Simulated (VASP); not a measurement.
# Core-hole spectrum of CdCl2, part 2 of 2

What does the core hole do to the absorption edge in CdCl2? The cell has space group R-3m. The start is a cell from a database of measured crystal structures.

VASP 6.6.1, plane waves and PAW; the level of theory is named at each step.

So far: The starting structure; Supercell without a hole.

The database entry behind the starting cell has ideal inner coordinates that were not refined, so it need not match the best structure at ambient conditions.

**3. K edge, Wyckoff site Cl c, full hole**

This step: supercell core-hole method, LDA, full hole; plane waves and PAW (Cl, Cd, Cl) (VASP 6.6.1).

One core electron is taken from the first atom, which POSCAR lists as a species of its own, and NELECT stays that of the neutral valence shell, so the cell is charged against a background. NBANDS covers the range above the edge. The first density still holds the charge taken from the core, which is what the BRMIX lines of the log report.

INCAR

```
SYSTEM = CdCl2
PREC = Accurate
ENCUT = 400
EDIFF = 1E-06
NELM = 100
ISMEAR = 0
SIGMA = 0.05
LREAL = .FALSE.
ALGO = Normal
GGA = CA
NBANDS = 168
LWAVE = .FALSE.
LCHARG = .FALSE.
KPAR = 8
ICORELEVEL = 2
CLNT = 1
CLN = 1
CLL = 0
CLZ = 1
CH_LSPEC = .TRUE.
CH_NEDOS = 1500
CH_SIGMA = 1
NELECT = 78
```

POSCAR

```
CdCl2
1.0
    0.0000000000      2.2227985364     -5.8200000000
    5.7750000000      3.3341978046      0.0000000000
    5.7750000000     -3.3341978046      0.0000000000
Cl Cd Cl
1 3 5
Direct
    0.7500000000      0.7500000000      0.2500000000
    0.0000000000      0.0000000000      0.0000000000
    0.0000000000      0.3333333333      0.3333333333
    0.0000000000      0.6666666667      0.6666666667
    0.7500000000      0.0833333333      0.5833333333
    0.7500000000      0.4166666667      0.9166666667
    0.2500000000      0.2500000000      0.7500000000
    0.2500000000      0.5833333333      0.0833333333
    0.2500000000      0.9166666667      0.4166666667
```

KPOINTS

```
Automatic mesh
0
Gamma
4 4 4
0 0 0
```

Potentials, in the order of the species: Cl, Cd and Cl (PBE family, release 64).

Started as:

```bash
mpirun -np 8 vasp_std
```

Output:

```text
[banner, memory and clock lines left out]
running    8 mpi-ranks, on    1 nodes
 distrk:  each k-point on    1 cores,    8 groups
 distr:  one band on    1 cores,    1 groups

 POSCAR found type information on POSCAR ClCdCl
 POSCAR found :  3 types and       9 ions
 [... a notice as in an earlier step ...]

 [... a notice as in an earlier step ...]

 LDA part: xc-table for (Slater(with rela. corr.)+CA(PZ))
 , standard interpolation
 POSCAR, INCAR and KPOINTS ok, starting setup
 FFT: planning ... GRIDC
 FFT: planning ... GRID_SOFT
 FFT: planning ... GRID
 WAVECAR not read
 entering main loop
       N       E                     dE             d eps       ncg     rms          rms(c)
DAV:   1     0.594053407948E+03    0.59405E+03   -0.23998E+04  8176   0.343E+02
DAV:   2    -0.768686943874E+01   -0.60174E+03   -0.52005E+03  9304   0.130E+02
DAV:   3    -0.510044525627E+02   -0.43318E+02   -0.42457E+02  9520   0.389E+01
DAV:   4    -0.513844283549E+02   -0.37998E+00   -0.37974E+00  9216   0.368E+00
DAV:   5    -0.513868787808E+02   -0.24504E-02   -0.24503E-02  9328   0.261E-01BRMIX: very serious problems
 the old and the new charge density differ
 old charge density:    79.00000 new   78.00000
BRMIX: very serious problems
 the old and the new charge density differ
 old charge density:    79.00000 new   78.00000
BRMIX: very serious problems
 the old and the new charge density differ
 old charge density:    79.00000 new   78.00000
BRMIX: very serious problems
 the old and the new charge density differ
 old charge density:    79.00000 new   78.00000
BRMIX: very serious problems
 the old and the new charge density differ
 old charge density:    79.00000 new   78.00000
BRMIX: very serious problems
 the old and the new charge density differ
 old charge density:    79.00000 new   78.00000
BRMIX: very serious problems
 the old and the new charge density differ
 old charge density:    79.00000 new   78.00000
BRMIX: very serious problems
 the old and the new charge density differ
 old charge density:    79.00000 new   78.00000
    0.276E+02
DAV:   6    -0.440752972633E+02    0.73116E+01   -0.31901E+00  9744   0.666E+00    0.613E+01
DAV:   7    -0.432426868192E+02    0.83261E+00   -0.11749E+00  9024   0.225E+00    0.186E+01
DAV:   8    -0.432320219210E+02    0.10665E-01   -0.34092E-01  9384   0.122E+00    0.771E+00
DAV:   9    -0.432235573341E+02    0.84646E-02   -0.57832E-03  9320   0.227E-01    0.198E+00
DAV:  10    -0.432215139736E+02    0.20434E-02   -0.20317E-03  9616   0.161E-01    0.509E-01
DAV:  11    -0.432216718708E+02   -0.15790E-03   -0.11507E-03  9128   0.640E-02    0.300E-01
DAV:  12    -0.432216790163E+02   -0.71455E-05   -0.19601E-05  9560   0.125E-02    0.141E-01
DAV:  13    -0.432216825302E+02   -0.35139E-05   -0.40324E-06  9008   0.471E-03    0.619E-02
DAV:  14    -0.432216832261E+02   -0.69587E-06   -0.11141E-06  8880   0.207E-03
   1 F= -.43221683E+02 E0= -.43221683E+02  d E =-.374856E-23
 Starting Core_Hole_Spec
 Ending Core_Hole_Spec
```

Run time: 80 s. Hardware: 8 MPI ranks of Intel Xeon 6975P-C (Granite Rapids), shared host; peak memory 4 GiB; 9.3 min of CPU time.

OUTCAR, selected parts (step 3):

```text
NELECT = 78

 ion  position               nearest neighbor table
   1  0.750  0.750  0.250-   2 2.66   3 2.66   4 2.66
   2  0.000  0.000  0.000-   1 2.66   7 2.66   6 2.66   5 2.66   8 2.66   9 2.66
   3  0.000  0.333  0.333-   6 2.66   9 2.66   8 2.66   5 2.66   1 2.66   7 2.66
   4  0.000  0.667  0.667-   5 2.66   8 2.66   6 2.66   9 2.66   1 2.66   7 2.66
   5  0.750  0.083  0.583-   4 2.66   3 2.66   2 2.66
   6  0.750  0.417  0.917-   3 2.66   4 2.66   2 2.66
   7  0.250  0.250  0.750-   2 2.66   3 2.66   4 2.66
   8  0.250  0.583  0.083-   4 2.66   3 2.66   2 2.66
   9  0.250  0.917  0.417-   3 2.66   4 2.66   2 2.66

The static configuration has the point symmetry C_1h.

 Found     24 irreducible k-points:

   k-points           NKPTS =     24   k-points in BZ     NKDIM =     24   number of bands    NBANDS=    168

 the core state eigenenergies are
   1-  1s  -2958.4625  2s   -289.0517  2p   -234.5555
   2-  1s -26514.9754  2s  -3932.0547  2p  -3527.3181  3s   -728.8388  3p   -596.1282
       3d   -388.5846  4s   -100.8521  4p    -61.8909
   3-  1s -26514.9781  2s  -3932.0565  2p  -3527.3200  3s   -728.8405  3p   -596.1298
       3d   -388.5862  4s   -100.8535  4p    -61.8922
   4-  1s -26514.9781  2s  -3932.0565  2p  -3527.3200  3s   -728.8405  3p   -596.1298
       3d   -388.5862  4s   -100.8535  4p    -61.8922
   5-  1s  -2743.2234  2s   -244.8060  2p   -183.7253
   6-  1s  -2743.2234  2s   -244.8060  2p   -183.7253
   7-  1s  -2743.1307  2s   -244.7166  2p   -183.6355
   8-  1s  -2743.1344  2s   -244.7196  2p   -183.6386
   9-  1s  -2743.1344  2s   -244.7196  2p   -183.6386

 E-fermi :  -0.0114

 k-point     1 :       0.0000    0.0000    0.0000
  band No.  band energies     occupation
    ...
     35      -0.8817      2.00000
     36      -0.7193      2.00000
     37      -0.6752      2.00000
     38      -0.6557      2.00000
     39      -0.6004      2.00000
     40       2.3121      0.00000
     41       4.1781      0.00000
     42       4.2218      0.00000
     43       5.3441      0.00000
     44       7.0272      0.00000
    ...

 k-point     2 :       0.2500    0.0000    0.0000
  band No.  band energies     occupation
    ...
     35      -0.9316      2.00000
     36      -0.8759      2.00000
     37      -0.7753      2.00000
     38      -0.6292      2.00000
     39      -0.6067      2.00000
     40       2.8591      0.00000
     41       4.1942      0.00000
     42       4.2057      0.00000
     43       5.3495      0.00000
     44       7.0358      0.00000
    ...

  Total      -11.0731816    -11.0722862    -11.4744000      0.0000000      0.0275040      0.0000000
  in kB      -79.1565170    -79.1501158    -82.0246220      0.0000000      0.1966118      0.0000000
  external PRESSURE =     -80.1104183 kB  Pullay stress =       0.0000000 kB

 POSITION                                       TOTAL-FORCE (eV/Angst)
 -----------------------------------------------------------------------------------
      5.77500      3.33420     -4.36500         0.000000     -0.006271      1.260211
      0.00000      0.00000      0.00000         0.000000      1.117522     -0.840081
      3.85000      0.00000      0.00000        -0.970248     -0.559103     -0.885863
      7.70000      0.00000      0.00000         0.970248     -0.559103     -0.885863
      3.85000      0.00000     -4.36500        -0.011236      0.001829     -0.414284
      7.70000      0.00000     -4.36500         0.011236      0.001829     -0.414284
      5.77500     -1.11140     -1.45500         0.000000      0.332828      0.731224
      3.85000      2.22280     -1.45500         0.312760     -0.164766      0.724469
      7.70000      2.22280     -1.45500        -0.312760     -0.164766      0.724469
 -----------------------------------------------------------------------------------
    total drift:                               -0.000000     -0.000003      0.001658

  FREE ENERGIE OF THE ION-ELECTRON SYSTEM (eV)
  ---------------------------------------------------
  free  energy   TOTEN  =       -43.2216832261 eV

  energy  without entropy=      -43.2216832261  energy(sigma->0) =      -43.22168323

[... 6 parts as in an earlier step ...]

[... 4 further parts left out ...]
```

Numbers from this step:

- free energy (TOTEN): -43.22 eV
- Fermi energy: -0.0114 eV

Smoothed further by a Gaussian, to a width of roughly 2 to 2.4 eV in all; heights scale with one over the cell volume; the energy axis is the program's own, and the fall at its high end is where NBANDS ends. Table of imaginary dielectric function times 10^5 by photon energy; read off at these points:

```
photon energy (eV)       xx       yy       zz
            2747.0   1.4e-6   2.8e-6   4.2e-6
            2748.0   2.4e-5   4.3e-5   6.4e-5
            2749.0   2.0e-4   3.5e-4   5.2e-4
            2750.0   6.1e-4  0.00112  0.00163
            2751.0   9.1e-4  0.00155  0.00238
            2752.0  0.00438  0.00472  0.00744
            2753.0   0.0418   0.0420   0.0477
            2754.0    0.179    0.179    0.152
            2755.0    0.317    0.317    0.212
            2755.2    0.320    0.321    0.207
            2756.0    0.246    0.247    0.156
            2757.0    0.167    0.168    0.151
            2758.0    0.288    0.290    0.224
            2759.0    0.459    0.456    0.307
            2759.5    0.486    0.480    0.363
            2760.0    0.457    0.450    0.422
            2760.6    0.373    0.370    0.464
            2761.0    0.307    0.308    0.454
            2762.0    0.176    0.180    0.319
            2763.0    0.126    0.129    0.194
            2764.0    0.126    0.128    0.168
            2765.0    0.142    0.142    0.180
            2766.0    0.153    0.150    0.167
            2767.0    0.173    0.167    0.152
            2768.0    0.229    0.227    0.161
            2769.0    0.308    0.308    0.202
            2770.0    0.368    0.371    0.286
            2770.7    0.381    0.390    0.350
            2771.0    0.379    0.389    0.372
            2771.9    0.350    0.355    0.400
            2772.0    0.346    0.350    0.399
            2773.0    0.305    0.299    0.358
            2774.0    0.277    0.271    0.289
            2775.0    0.260    0.256    0.267
            2776.0    0.248    0.249    0.278
            2777.0    0.242    0.241    0.267
            2778.0    0.259    0.256    0.260
            2779.0    0.291    0.295    0.259
            2780.0    0.303    0.312    0.268
            2781.0    0.314    0.319    0.286
            2782.0    0.331    0.325    0.283
            2782.2    0.332    0.324    0.280
            2783.0    0.324    0.321    0.275
            2784.0    0.304    0.307    0.303
            2785.0    0.273    0.272    0.329
            2786.0    0.249    0.248    0.307
            2787.0    0.234    0.229    0.265
            2788.0    0.185    0.177    0.196
            2789.0   0.0978   0.0925   0.0957
            2790.0   0.0287   0.0267   0.0255
            2791.0  0.00483  0.00444  0.00395
```

The smoothed xx curve reaches a tenth of its top at about 2753 eV.

**4. K edge, Wyckoff site Cl c, no hole**

This step: supercell core-hole method, LDA, no hole; plane waves and PAW (Cl, Cd, Cl) (VASP 6.6.1).

With CLZ = 0 the final states feel no hole, which shows what the hole does. NBANDS covers the range above the edge.

Changes to INCAR since step 3:

```diff
@@ -18,3 +18,3 @@
 CLL = 0
-CLZ = 1
+CLZ = 0
 CH_LSPEC = .TRUE.
@@ -22,2 +22 @@
 CH_SIGMA = 1
-NELECT = 78
```

POSCAR is that of step 3.

KPOINTS is that of step 3.

Started as:

```bash
mpirun -np 8 vasp_std
```

Output:

```text
[... set-up lines as in an earlier step ...]
 entering main loop
       N       E                     dE             d eps       ncg     rms          rms(c)
DAV:   1     0.596532979805E+03    0.59653E+03   -0.23837E+04  8176   0.343E+02
DAV:   2     0.123540175502E+02   -0.58418E+03   -0.50528E+03  9336   0.129E+02
DAV:   3    -0.292957625997E+02   -0.41650E+02   -0.40817E+02  9488   0.382E+01
DAV:   4    -0.296425196568E+02   -0.34676E+00   -0.34654E+00  9224   0.352E+00
DAV:   5    -0.296445183608E+02   -0.19987E-02   -0.19986E-02  9336   0.239E-01    0.133E+01
DAV:   6    -0.280046776922E+02    0.16398E+01   -0.18715E-01 10960   0.526E+00    0.105E+01
DAV:   7    -0.278781055875E+02    0.12657E+00   -0.21234E-01  9360   0.108E+00    0.571E+00
DAV:   8    -0.278555971733E+02    0.22508E-01   -0.79219E-02  9472   0.765E-01    0.117E+00
DAV:   9    -0.278544170951E+02    0.11801E-02   -0.39481E-03  9920   0.251E-01    0.368E-01
DAV:  10    -0.278543987922E+02    0.18303E-04   -0.51251E-04  8872   0.563E-02    0.146E-01
DAV:  11    -0.278543708540E+02    0.27938E-04   -0.23836E-05  9096   0.122E-02    0.539E-02
DAV:  12    -0.278543723179E+02   -0.14639E-05   -0.47172E-06  8944   0.436E-03    0.846E-03
DAV:  13    -0.278543724202E+02   -0.10227E-06   -0.37348E-07  6992   0.165E-03
   1 F= -.27854372E+02 E0= -.27854372E+02  d E =-.605940E-18
 Starting Core_Hole_Spec
 Ending Core_Hole_Spec
```

Elapsed: 69 s, on 8 MPI ranks; peak memory 4 GiB.

OUTCAR, selected parts (step 4):

```text
The static configuration has the point symmetry C_1h.

 Found     24 irreducible k-points:

   NELECT =      78.0000    total number of electrons

 the core state eigenenergies are
   1-  1s  -2743.0991  2s   -244.7664  2p   -183.6768
   2-  1s -26514.8358  2s  -3931.9296  2p  -3527.1906  3s   -728.7446  3p   -596.0338
       3d   -388.4873  4s   -100.8164  4p    -61.8647
   3-  1s -26514.8358  2s  -3931.9296  2p  -3527.1906  3s   -728.7446  3p   -596.0338
       3d   -388.4873  4s   -100.8164  4p    -61.8647
   4-  1s -26514.8358  2s  -3931.9296  2p  -3527.1906  3s   -728.7446  3p   -596.0338
       3d   -388.4873  4s   -100.8164  4p    -61.8647
   5-  1s  -2743.0991  2s   -244.7664  2p   -183.6768
   6-  1s  -2743.0991  2s   -244.7664  2p   -183.6768
   7-  1s  -2743.0991  2s   -244.7664  2p   -183.6768
   8-  1s  -2743.0991  2s   -244.7664  2p   -183.6768
   9-  1s  -2743.0991  2s   -244.7664  2p   -183.6768

 E-fermi :  -0.2083

 k-point     1 :       0.0000    0.0000    0.0000
  band No.  band energies     occupation
    ...
     35      -0.8516      2.00000
     36      -0.8516      2.00000
     37      -0.7359      2.00000
     38      -0.7359      2.00000
     39      -0.7112      2.00000
     40       2.5862      0.00000
     41       4.4836      0.00000
     42       4.4836      0.00000
     43       5.3343      0.00000
     44       7.3375      0.00000
    ...

 k-point     2 :       0.2500    0.0000    0.0000
  band No.  band energies     occupation
    ...
     35      -1.0539      2.00000
     36      -0.8700      2.00000
     37      -0.8700      2.00000
     38      -0.6603      2.00000
     39      -0.6603      2.00000
     40       3.1899      0.00000
     41       4.4842      0.00000
     42       4.4842      0.00000
     43       5.3753      0.00000
     44       7.3392      0.00000
    ...

  Total       -4.9710228     -4.9720498     -4.5517275      0.0000000      0.0002106      0.0000000
  in kB      -35.5353017    -35.5426434    -32.5379740      0.0000000      0.0015058      0.0000000
  external PRESSURE =     -34.5386397 kB  Pullay stress =       0.0000000 kB

 POSITION                                       TOTAL-FORCE (eV/Angst)
 -----------------------------------------------------------------------------------
      5.77500      3.33420     -4.36500         0.000000     -0.000004     -0.400466
      0.00000      0.00000      0.00000         0.000000      0.000000     -0.000000
      3.85000      0.00000      0.00000         0.000000     -0.000001      0.000000
      7.70000      0.00000      0.00000        -0.000000     -0.000001      0.000000
      3.85000      0.00000     -4.36500        -0.000000     -0.000004     -0.400467
      7.70000      0.00000     -4.36500         0.000000     -0.000004     -0.400467
      5.77500     -1.11140     -1.45500         0.000000      0.000004      0.400466
      3.85000      2.22280     -1.45500         0.000000      0.000004      0.400466
      7.70000      2.22280     -1.45500        -0.000000      0.000004      0.400466
 -----------------------------------------------------------------------------------
    total drift:                                0.000000     -0.000001      0.000000

  FREE ENERGIE OF THE ION-ELECTRON SYSTEM (eV)
  ---------------------------------------------------
  free  energy   TOTEN  =       -27.8543724202 eV

  energy  without entropy=      -27.8543724202  energy(sigma->0) =      -27.85437242

[... 8 parts as in an earlier step ...]

[... 4 further parts left out ...]
```

Numbers from this step:

```
free energy (TOTEN) : -27.85 eV
Fermi energy        : -0.2083 eV
pressure            : -3.454 GPa
```

The imaginary dielectric function times 10^5 has structure finer than the step of the table below, so its rows give means over 2 eV, whole bins alone (the curve runs from 2750 to 2794 eV). Peaks (eV: height): xx 2755.5: 0.389, 2760.2: 0.597, 2771.2: 0.358, 2783.6: 0.350; yy 2755.5: 0.389, 2760.2: 0.597, 2771.5: 0.360, 2783.6: 0.353; zz 2755.2: 0.271, 2761.3: 0.525, 2772.6: 0.378, 2785.6: 0.356.

Smoothed further by a Gaussian, to a width of roughly 2 to 2.4 eV in all; heights scale with one over the cell volume; the energy axis is the program's own, and the fall at its high end is where NBANDS ends. The imaginary dielectric function times 10^5 by photon energy; means over each step:

```csv
photon energy (eV),xx,yy,zz
2752,0.00603,0.00603,0.00798
2754,0.174,0.173,0.146
2756,0.320,0.320,0.229
2758,0.274,0.274,0.237
2760,0.551,0.551,0.404
2762,0.331,0.331,0.447
2764,0.163,0.163,0.238
2766,0.155,0.155,0.197
2768,0.190,0.191,0.160
2770,0.311,0.310,0.227
2772,0.346,0.348,0.354
2774,0.298,0.296,0.319
2776,0.267,0.269,0.296
2778,0.253,0.250,0.272
2780,0.285,0.287,0.259
2782,0.325,0.323,0.284
2784,0.343,0.344,0.300
2786,0.290,0.290,0.344
2788,0.186,0.182,0.221
2790,0.0345,0.0314,0.0374
2792,6.9e-4,5.6e-4,6.2e-4
```

The smoothed xx curve reaches a tenth of its top at about 2753 eV.

**5. Summary**

This step: supercell core-hole method, LDA; plane waves and PAW (VASP 6.6.1).

Derived from the runs above.

Core-hole runs:

| site | hole | cost (core minutes) |
| --- | --- | --- |
| Cl c | full hole | 10.67 |
| Cl c | no hole | 9.2 |

**6. Summary of results**

- K edge of Cl c, full hole: xx reaches a tenth of its top at 2753.1 eV on the program's axis; share within the next 5 eV of the next 20 eV: 21 %
- K edge of Cl c, no hole: xx reaches a tenth of its top at 2753.4 eV on the program's axis; share within the next 5 eV of the next 20 eV: 22 %

The Cl K edge, for light polarised along x, reaches a tenth of its top at 2753.1 eV on the program's axis. That mark passes over any weaker pre-edge, and only dipole transitions enter. In the charged run (full hole) weight just under or at the onset may be a state bound to the hole or the highest filled band counted as a final state; this wasn't checked, so onset and share of that run are in doubt. Share of the first 20 eV of absorption that lies within 5 eV of the onset: 22 % with no hole and 21 % with full hole. Measured from each run's own onset, the share hardly changes. One site of the element was run (Wyckoff letter c). With 9 atoms and a 4×4×4 mesh the peak shapes still carry the imprint of the mesh, and the holes are close enough to feel one another. The fall at the high end is where NBANDS ends. The other core electrons stay frozen, so neither the program's energy axis nor the change of TOTEN is an excitation energy; spectra are aligned at the onset when set beside measurement. The given cell is kept, although it stands at -3.4 GPa at LDA and ENCUT = 400 eV, which holds the mismatch of the given cell with this functional and any basis-set error. The atoms weren't relaxed and carry forces of up to 0.40 eV/Å at LDA in the cell without a hole, so the numbers belong to the given coordinates, and a relaxation would change them. Not tabulated here, as repeats of values shown or as unfit to read for their mesh, reference level or band range: gaps (K edge, supercell without a hole); pressures of a box with vacuum or a charge (K edge); core levels (K edge).

[Lines on the potential files, build, host, timing and source positions are cut from VASP's logs without a mark.]

[Logs are printed without paths, hosts, clocks, repeated set-up lines and the standing remarks that a program may print on its own settings, such as how far it seeks lower states.]

[Hosts, paths, dates, database ids (printed as entryN), source tags and the programs' standing remarks are cut or masked in the printed files.]
